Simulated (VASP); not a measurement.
# CdAg (P4/mmm) in VASP: a series of runs, part 2 of 2

VASP 6.6.1. The steps go on from the part before.

## (3) Single point, PBEsol (strain +0.025 along x and y, -0.050 along z, atoms carried along)

Input file INCAR:

```
SYSTEM = CdAg
ALGO     = Fast           ! electronic algorithm
EDIFF    = 1E-7           ! SCF threshold, eV
ENCUT    = 520            ! plane-wave cutoff, eV
GGA      = PS             ! functional
ISIF     = 2              ! what is computed and relaxed
ISMEAR   = 0              ! smearing method
LASPH    = .TRUE.         ! aspherical terms in the spheres
LCHARG   = .FALSE.        ! write CHGCAR
LREAL    = .FALSE.        ! projectors in reciprocal space
LWAVE    = .FALSE.        ! write WAVECAR
NBANDS   = 18             ! bands
NELM     = 60             ! most SCF steps
PREC     = Accurate       ! precision mode
SIGMA    = 0.15           ! smearing width, eV
```

Input file KPOINTS:

```
k-points
0
G
  14 14 14
  0 0 0
```

Input file POSCAR:

```
CdAg
1.0
    3.4132500000      0.0000000000      0.0000000000
    0.0000000000      3.4132500000      0.0000000000
    0.0000000000      0.0000000000      3.1635000000
Cd Ag
1 1
Direct
    0.5000000000      0.5000000000      0.5000000000
    0.0000000000      0.0000000000      0.0000000000
```

Potentials or basis: VASP PAW PBE potentials, release 64 (Cd, Ag).

On the command line:

```console
$ cat potpaw_PBE.64/Cd/POTCAR potpaw_PBE.64/Ag/POTCAR > POTCAR
$ mpirun -np 1 vasp_std > vasp.out
```

OUTCAR:

```text
SYSTEM = CdAg
   EDIFF = 1E-7
   ENCUT = 520
   GGA = PS
   ISIF = 2
   ISMEAR = 0
   LASPH = .TRUE.
   LREAL = .FALSE.
   NELM = 60
   PREC = Accurate

 ion  position               nearest neighbor table
   1  0.500  0.500  0.500-   2 2.89   2 2.89   2 2.89   2 2.89   2 2.89   2 2.89   2 2.89   2 2.89

   2  0.000  0.000  0.000-   1 2.89   1 2.89   1 2.89   1 2.89   1 2.89   1 2.89   1 2.89   1 2.89

  LATTYP: Found a simple tetragonal cell.
 ALAT       =     3.4132500000
 C/A-ratio  =     0.9268292683

  Lattice vectors:

 A1 = (   3.4132500000,   0.0000000000,   0.0000000000)
 A2 = (   0.0000000000,   3.4132500000,   0.0000000000)
 A3 = (   0.0000000000,   0.0000000000,   3.1635000000)

Analysis of symmetry for initial positions (statically):
=====================================================================
 Subroutine PRICEL returns:
 Original cell was already a primitive cell.

 Routine SETGRP: Setting up the symmetry group for a
 simple tetragonal supercell.

 Subroutine GETGRP returns: Found 16 space group operations
 (whereof 16 operations were pure point group operations)
 out of a pool of 16 trial point group operations.

The static configuration has the point symmetry D_4h.

Analysis of symmetry for dynamics (positions and initial velocities):
=====================================================================
 Subroutine PRICEL returns:
 Original cell was already a primitive cell.

 Routine SETGRP: Setting up the symmetry group for a
 simple tetragonal supercell.

 Subroutine GETGRP returns: Found 16 space group operations
 (whereof 16 operations were pure point group operations)
 out of a pool of 16 trial point group operations.

The dynamic configuration has the point symmetry D_4h.

 Subroutine INISYM returns: Found 16 space group operations
 (whereof 16 operations are pure point group operations),
 and found     1 'primitive' translations

----------------------------------------------------------------------------------------

                                     Primitive cell

  volume of cell :      36.8556

  direct lattice vectors                    reciprocal lattice vectors
     3.413250000  0.000000000  0.000000000     0.292975903  0.000000000  0.000000000
     0.000000000  3.413250000  0.000000000     0.000000000  0.292975903  0.000000000
     0.000000000  0.000000000  3.163500000     0.000000000  0.000000000  0.316105579

  length of vectors
     3.413250000  3.413250000  3.163500000     0.292975903  0.292975903  0.316105579

  position of ions in fractional coordinates (direct lattice)
     0.500000000  0.500000000  0.500000000
     0.000000000  0.000000000  0.000000000

  ion indices of the primitive-cell ions
   primitive index   ion index
                 1           1
                 2           2

----------------------------------------------------------------------------------------

 KPOINTS: k-points

Automatic generation of k-mesh.
 Grid dimensions read from file:
 generate k-points for:   14   14   14

 Generating k-lattice:

  Cartesian coordinates                     Fractional coordinates (reciprocal lattice)
     0.020926850  0.000000000  0.000000000     0.071428571  0.000000000  0.000000000
     0.000000000  0.020926850  0.000000000     0.000000000  0.071428571  0.000000000
     0.000000000  0.000000000  0.022578970     0.000000000  0.000000000  0.071428571

  Length of vectors
     0.020926850  0.020926850  0.022578970

  Shift w.r.t. Gamma in fractional coordinates (k-lattice)
     0.000000000  0.000000000  0.000000000

 Subroutine IBZKPT returns following result:
 ===========================================

 Found    288 irreducible k-points:

 Following reciprocal coordinates:
            Coordinates               Weight
  0.000000  0.000000  0.000000      1.000000
  0.071429  0.000000  0.000000      4.000000
  0.142857  0.000000  0.000000      4.000000
  0.214286  0.000000  0.000000      4.000000
  0.285714  0.000000  0.000000      4.000000
  0.357143  0.000000  0.000000      4.000000
[... 16 lines left out ...]
  0.285714  0.214286  0.000000      8.000000
  0.357143  0.214286  0.000000      8.000000
 [... further k-points ...]
   k-points           NKPTS =    288   k-points in BZ     NKDIM =    288   number of bands    NBANDS=     18
   number of dos      NEDOS =    301   number of ions     NIONS =      2
   total plane-waves  NPLWV =  18816
   dimension x,y,z NGX =    28 NGY =   28 NGZ =   24
   dimension x,y,z NGXF=    56 NGYF=   56 NGZF=   48
   ions per type =               1   1
   NGX,Y,Z   is equivalent  to a cutoff of  13.64, 13.64, 12.61 a.u.
   NGXF,Y,Z  is equivalent  to a cutoff of  27.28, 27.28, 25.22 a.u.
 SYSTEM =  CdAg
   PREC   = accura    normal or accurate (medium, high low for compatibility)
   ISTART =      0    job   : 0-new  1-cont  2-samecut
   ICHARG =      2    charge: 1-file 2-atom 10-const
   ISPIN  =      1    spin polarized calculation?
   LNONCOLLINEAR =      F non collinear calculations
   LSORBIT =      F    spin-orbit coupling
   LASPH  =      T    aspherical Exc in radial PAW
   ENCUT  =  520.0 eV  38.22 Ry    6.18 a.u.   6.35  6.35  5.88*2*pi/ulx,y,z
   NELM   =     60;   NELMIN=  2; NELMDL= -5     # of ELM steps
   EDIFF  = 0.1E-06   stopping-criterion for ELM
   LREAL  =      F    real-space projection
   EDIFFG = 0.1E-05   stopping-criterion for IOM
   NSW    =      0    number of steps for IOM
   IBRION =     -1    ionic relax: 0-MD 1-quasi-New 2-CG
   NFREE  =      0    steps in history (QN), initial steepest desc. (CG)
   ISIF   =      2    stress and relaxation
   ISYM   =      2    0-nonsym 1-usesym 2-fastsym
   POTIM  = 0.5000    time-step for ionic-motion
   TEBEG  =    0.0;   TEEND  =   0.0 temperature during run
   PSTRESS=    0.0 pullay stress
   NELECT =      23.0000    total number of electrons
   NUPDOWN=      -1.0000    fix difference up-down
   EMIN   =  10.00;   EMAX   =-10.00  energy-range for DOS
   EFERMI =   0.00;   METHOD = LEGACY
   ISMEAR =     0;   SIGMA  =   0.15  broadening in eV -4-tet -1-fermi 0-gaus
   EFERMI_NEDOS =   21; number of points for ismear=-14 and -15
   IALGO  =     68    algorithm
   IMIX   =      4    mixing-type and parameters
     AMIX     =   0.40;   BMIX     =  1.00
     AMIX_MAG =   1.60;   BMIX_MAG =  1.00
  volume/ion in A,a.u.               =      18.43       124.36
  Fermi-wavevector in a.u.,A,eV,Ry     =   1.398995  2.643717 26.629138  1.957186
  Thomas-Fermi vector in A             =   2.522098
   LORBIT       =      0    0 simple, 1 ext, 2 COOP (PROOUT), +10 PAW based schemes
   GGA     = PS    functional components
   LHFCALC =     F    Hartree Fock is set to
   AEXX    =    0.0000 exact exchange contribution
   IVDW    =     0    specifies the selected vdW correction
   LEPSILON=     F    determine dielectric tensor
   LRPA    =     F    only Hartree local field effects (RPA)
 non-spin polarized calculation
 RMM-DIIS sequential band-by-band and
 Gauss-broadening in eV      SIGMA  =   0.15
  energy-cutoff  :      520.00
  volume of cell :       36.86
 maximum number of plane-waves:      1012
 NGX is ok and might be reduce to    28
   NGX = 13   NGY = 13   NGZ = 11

 number of electron      23.0000004 magnetization

 Free energy of the ion-electron system (eV)
  ---------------------------------------------------
  ext. energy  EPLUGINS =         0.00000000
  ---------------------------------------------------
  free energy    TOTEN  =        -4.64984752 eV

  energy without entropy =       -4.64356476  energy(sigma->0) =       -4.64670614

 E-fermi :   5.6677     XC(G=0): -12.0347

 val. band max:        5.6563842164   @ k =   0.4286   0.2143   0.3571
 cond. band min:       5.6844487671   @ k =   0.3571   0.0714   0.3571
 fundamental gap:      0.0280645506
 Fermi energy:         5.6677055776

 k-point     1 :       0.0000    0.0000    0.0000
  band No.  band energies     occupation
      1      -3.7717      2.00000
      2      -3.6740      2.00000
      3      -3.1653      2.00000
      4      -3.0781      2.00000
      5      -2.9358      2.00000
      6      -2.9358      2.00000
[... 10 lines left out ...]
     17      17.7693      0.00000
     18      22.0440      0.00000
[... 463 lines left out ...]
 k-point    24 :       0.3571    0.2143    0.0000
  band No.  band energies     occupation
      1      -3.5790      2.00000
      2      -3.3779      2.00000
      3      -3.1085      2.00000
      4      -3.0693      2.00000
      5      -2.9504      2.00000
      6      -0.7654      2.00000
[... 10 lines left out ...]
     17      19.8099      0.00000
     18      20.3935      0.00000

 [... further k-points ...]
[... 5 lines left out ...]
  --------------------------------------------------------------------------------------
  -------------------------------------------------------------------------------------
  Total       -0.3421622     -0.3421622     -0.1284766      0.0000000     -0.0000000      0.0000000
  in kB      -14.8743690    -14.8743690     -5.5850969      0.0000000     -0.0000000      0.0000000
  external PRESSURE =     -11.7779450 kB  Pullay stress =       0.0000000 kB

 VOLUME and BASIS-vectors are now :
 -----------------------------------------------------------------------------
  energy-cutoff  :      520.00
  volume of cell :       36.86
      direct lattice vectors                 reciprocal lattice vectors
     3.413250000  0.000000000  0.000000000     0.292975903  0.000000000  0.000000000
     0.000000000  3.413250000  0.000000000     0.000000000  0.292975903  0.000000000
     0.000000000  0.000000000  3.163500000     0.000000000  0.000000000  0.316105579

 POSITION                                       TOTAL-FORCE (eV/Angst)
 -----------------------------------------------------------------------------------
      1.70663      1.70663      1.58175         0.000000      0.000000      0.000000
      0.00000      0.00000      0.00000         0.000000      0.000000      0.000000
 -----------------------------------------------------------------------------------
    total drift:                                0.000000      0.000000      0.000000

  FREE ENERGIE OF THE ION-ELECTRON SYSTEM (eV)
  ---------------------------------------------------
  free  energy   TOTEN  =        -4.6498475237 eV

  energy  without entropy=       -4.6435647649  energy(sigma->0) =       -4.64670614
```

Wall time 60 s (1 thread of Intel Xeon 6975P-C (Granite Rapids), shared host); peak memory 0.31 GiB.

Results:

```
Free energy            : -4.6498 eV
Pressure               : -1.2 GPa
Band gap on the k mesh : none (metal or under the smearing width)
```

Stress tensor (GPa, compression positive):
```
-1.49  0.00  0.00
 0.00 -1.49  0.00
 0.00  0.00 -0.56
```

Caveat: the PAW data sets were made with another functional, which shifts forces and pressure a little.

## (4) Single point, PBEsol (strain +0.000 along x and y, +0.025 along z, atoms carried along)

Input file INCAR:

```
SYSTEM = CdAg
PREC = Accurate ; ENCUT = 520
EDIFF = 1E-7 ; ISMEAR = 0
SIGMA = 0.15 ; LREAL = .False.
LASPH = .True. ; NELM = 80
ALGO = Fast ; ISIF = 2
LWAVE = .False. ; LCHARG = .True.
GGA = PS ; LELF = .True.
LVHAR = .True. ; NBANDS = 18
```

Input file KPOINTS:

```
regular mesh
0
Gamma
  14 14 14
  0 0 0
```

Input file POSCAR:

```
CdAg
1.0
    3.3300000000      0.0000000000      0.0000000000
    0.0000000000      3.3300000000      0.0000000000
    0.0000000000      0.0000000000      3.4132500000
Cd Ag
1 1
Direct
    0.5000000000      0.5000000000      0.5000000000
    0.0000000000      0.0000000000      0.0000000000
```

On the command line:

```console
$ cat potpaw_PBE.64/Cd/POTCAR potpaw_PBE.64/Ag/POTCAR > POTCAR
$ mpirun -np 1 vasp_std > vasp.out
```

Run time: 80 s. Hardware: 1 thread of Intel Xeon 6975P-C (Granite Rapids), shared host; peak memory 0.31 GiB.

It converged, with:

- Free energy: -4.6406 eV
- Pressure: -3.5 GPa
- Band gap on the k mesh: none (metal or under the smearing width)

Stress tensor (GPa, compression positive):
```
-3.53  0.00  0.00
 0.00 -3.53  0.00
 0.00  0.00 -3.40
```

Levels at points of the mesh, in eV from the Fermi level:
```csv
k point,band 9,band 10,band 11,band 12,band 13,band 14,band 15,band 16
"(0.00, 0.00, 0.00)",-4.27,-4.27,-4.24,4.51,5.18,5.18,9.15,10.54
"(0.50, 0.00, 0.00)",-4.86,-4.58,-4.42,-2.78,9.78,10.15,10.39,10.80
"(0.50, 0.50, 0.00)",-4.37,-3.98,-1.31,-1.31,1.42,1.92,10.72,11.44
"(0.00, 0.00, 0.50)",-4.86,-4.82,-4.39,-2.99,10.17,10.17,10.60,10.60
"(0.50, 0.00, 0.50)",-4.34,-4.03,-1.47,-1.42,1.20,1.68,11.23,11.87
"(0.50, 0.50, 0.50)",-4.02,-3.96,2.24,4.04,4.04,4.14,4.14,4.15
```

Caveat: the PAW data sets were made with another functional, which shifts forces and pressure a little.

## (5) Single point, PBEsol (strain +0.025 along x and y, -0.025 along z, atoms carried along)

Input file INCAR:

```
SYSTEM = CdAg
PREC     = Accurate       ! precision mode
ENCUT    = 520            ! plane-wave cutoff, eV
EDIFF    = 1E-6           ! SCF threshold, eV
ISMEAR   = 0              ! smearing method
SIGMA    = 0.15           ! smearing width, eV
LREAL    = .False.        ! projectors in reciprocal space
LASPH    = .True.         ! aspherical terms in the spheres
NELM     = 100            ! most SCF steps
ALGO     = Fast           ! electronic algorithm
ISIF     = 2              ! what is computed and relaxed
LWAVE    = .False.        ! write WAVECAR
LCHARG   = .False.        ! write CHGCAR
GGA      = PS             ! functional
NBANDS   = 18             ! bands
```

Input file KPOINTS:

```
Automatic mesh
0
Gamma
  14 14 14
  0 0 0
```

Input file POSCAR:

```
CdAg
1.0
    3.4132500000      0.0000000000      0.0000000000
    0.0000000000      3.4132500000      0.0000000000
    0.0000000000      0.0000000000      3.2467500000
Cd Ag
1 1
Direct
    0.5000000000      0.5000000000      0.5000000000
    0.0000000000      0.0000000000      0.0000000000
```

On the command line:

```console
$ cat potpaw_PBE.64/Cd/POTCAR potpaw_PBE.64/Ag/POTCAR > POTCAR
$ mpirun -np 1 vasp_std > vasp.out
```

It took 56 s on 1 thread of Intel Xeon 6975P-C (Granite Rapids), shared host; peak memory 0.31 GiB.

It converged, with:

```
Free energy            : -4.6392 eV
Pressure               : -3.4 GPa
Band gap on the k mesh : none (metal or under the smearing width)
```

Stress tensor (GPa, compression positive):
```
-3.55  0.00  0.00
 0.00 -3.55  0.00
 0.00  0.00 -3.00
```

Levels at points of the mesh, in eV from the Fermi level:
```
           k point  band 8  band 9  band 10  band 11  band 12  band 13  band 14  band 15  band 16  band 17
(0.00, 0.00, 0.00)   -5.05   -4.27    -4.23    -4.23     4.51     4.51     5.91     8.99    10.23    11.36
(0.50, 0.00, 0.00)   -4.93   -4.81    -4.76    -4.37    -2.99     9.57     9.96    10.72    10.85    11.31
(0.50, 0.50, 0.00)   -4.31   -4.31    -4.07    -1.56    -1.56     1.00     1.45    11.81    12.36    12.36
(0.00, 0.00, 0.50)   -4.94   -4.94    -4.45    -4.32    -2.53    10.02    10.02    10.37    10.37    10.86
(0.50, 0.00, 0.50)   -4.39   -4.34    -3.96    -1.35    -1.25     1.45     1.95    10.75    11.44    11.49
(0.50, 0.50, 0.50)   -5.61   -4.04    -3.91     2.28     3.94     3.95     4.17     4.17     4.31     4.36
```

Caveat: the PAW data sets were made with another functional, which shifts forces and pressure a little.

## (6) Overview

```tsv
cell	further INCAR settings	gap on the mesh (eV)	pressure (GPa)
strain -0.025 along x and y, +0.050 along z, atoms carried along	ALGO = Fast; EDIFF = 1e-07; NBANDS = 18	none	-1.2
strain +0.025 along x and y, -0.050 along z, atoms carried along	ALGO = Fast; EDIFF = 1e-07; NBANDS = 18	none	-1.2
strain +0.000 along x and y, +0.025 along z, atoms carried along	ALGO = Fast; EDIFF = 1e-07; NBANDS = 18	none	-3.5
strain +0.025 along x and y, -0.025 along z, atoms carried along	ALGO = Fast; EDIFF = 1e-06; NBANDS = 18	none	-3.4
```

Alike in all rows: task single point; level PBEsol; potentials or basis VASP PAW PBE potentials, release 64 (Cd, Ag); no spin polarisation; k mesh 14 × 14 × 14; cutoff (eV) 520; smearing gaussian 0.15 eV.

Caveats: the PAW data sets were made with another functional, which shifts forces and pressure a little.

Total energies depend on the potentials used, so only differences within one code and one set of settings carry meaning.
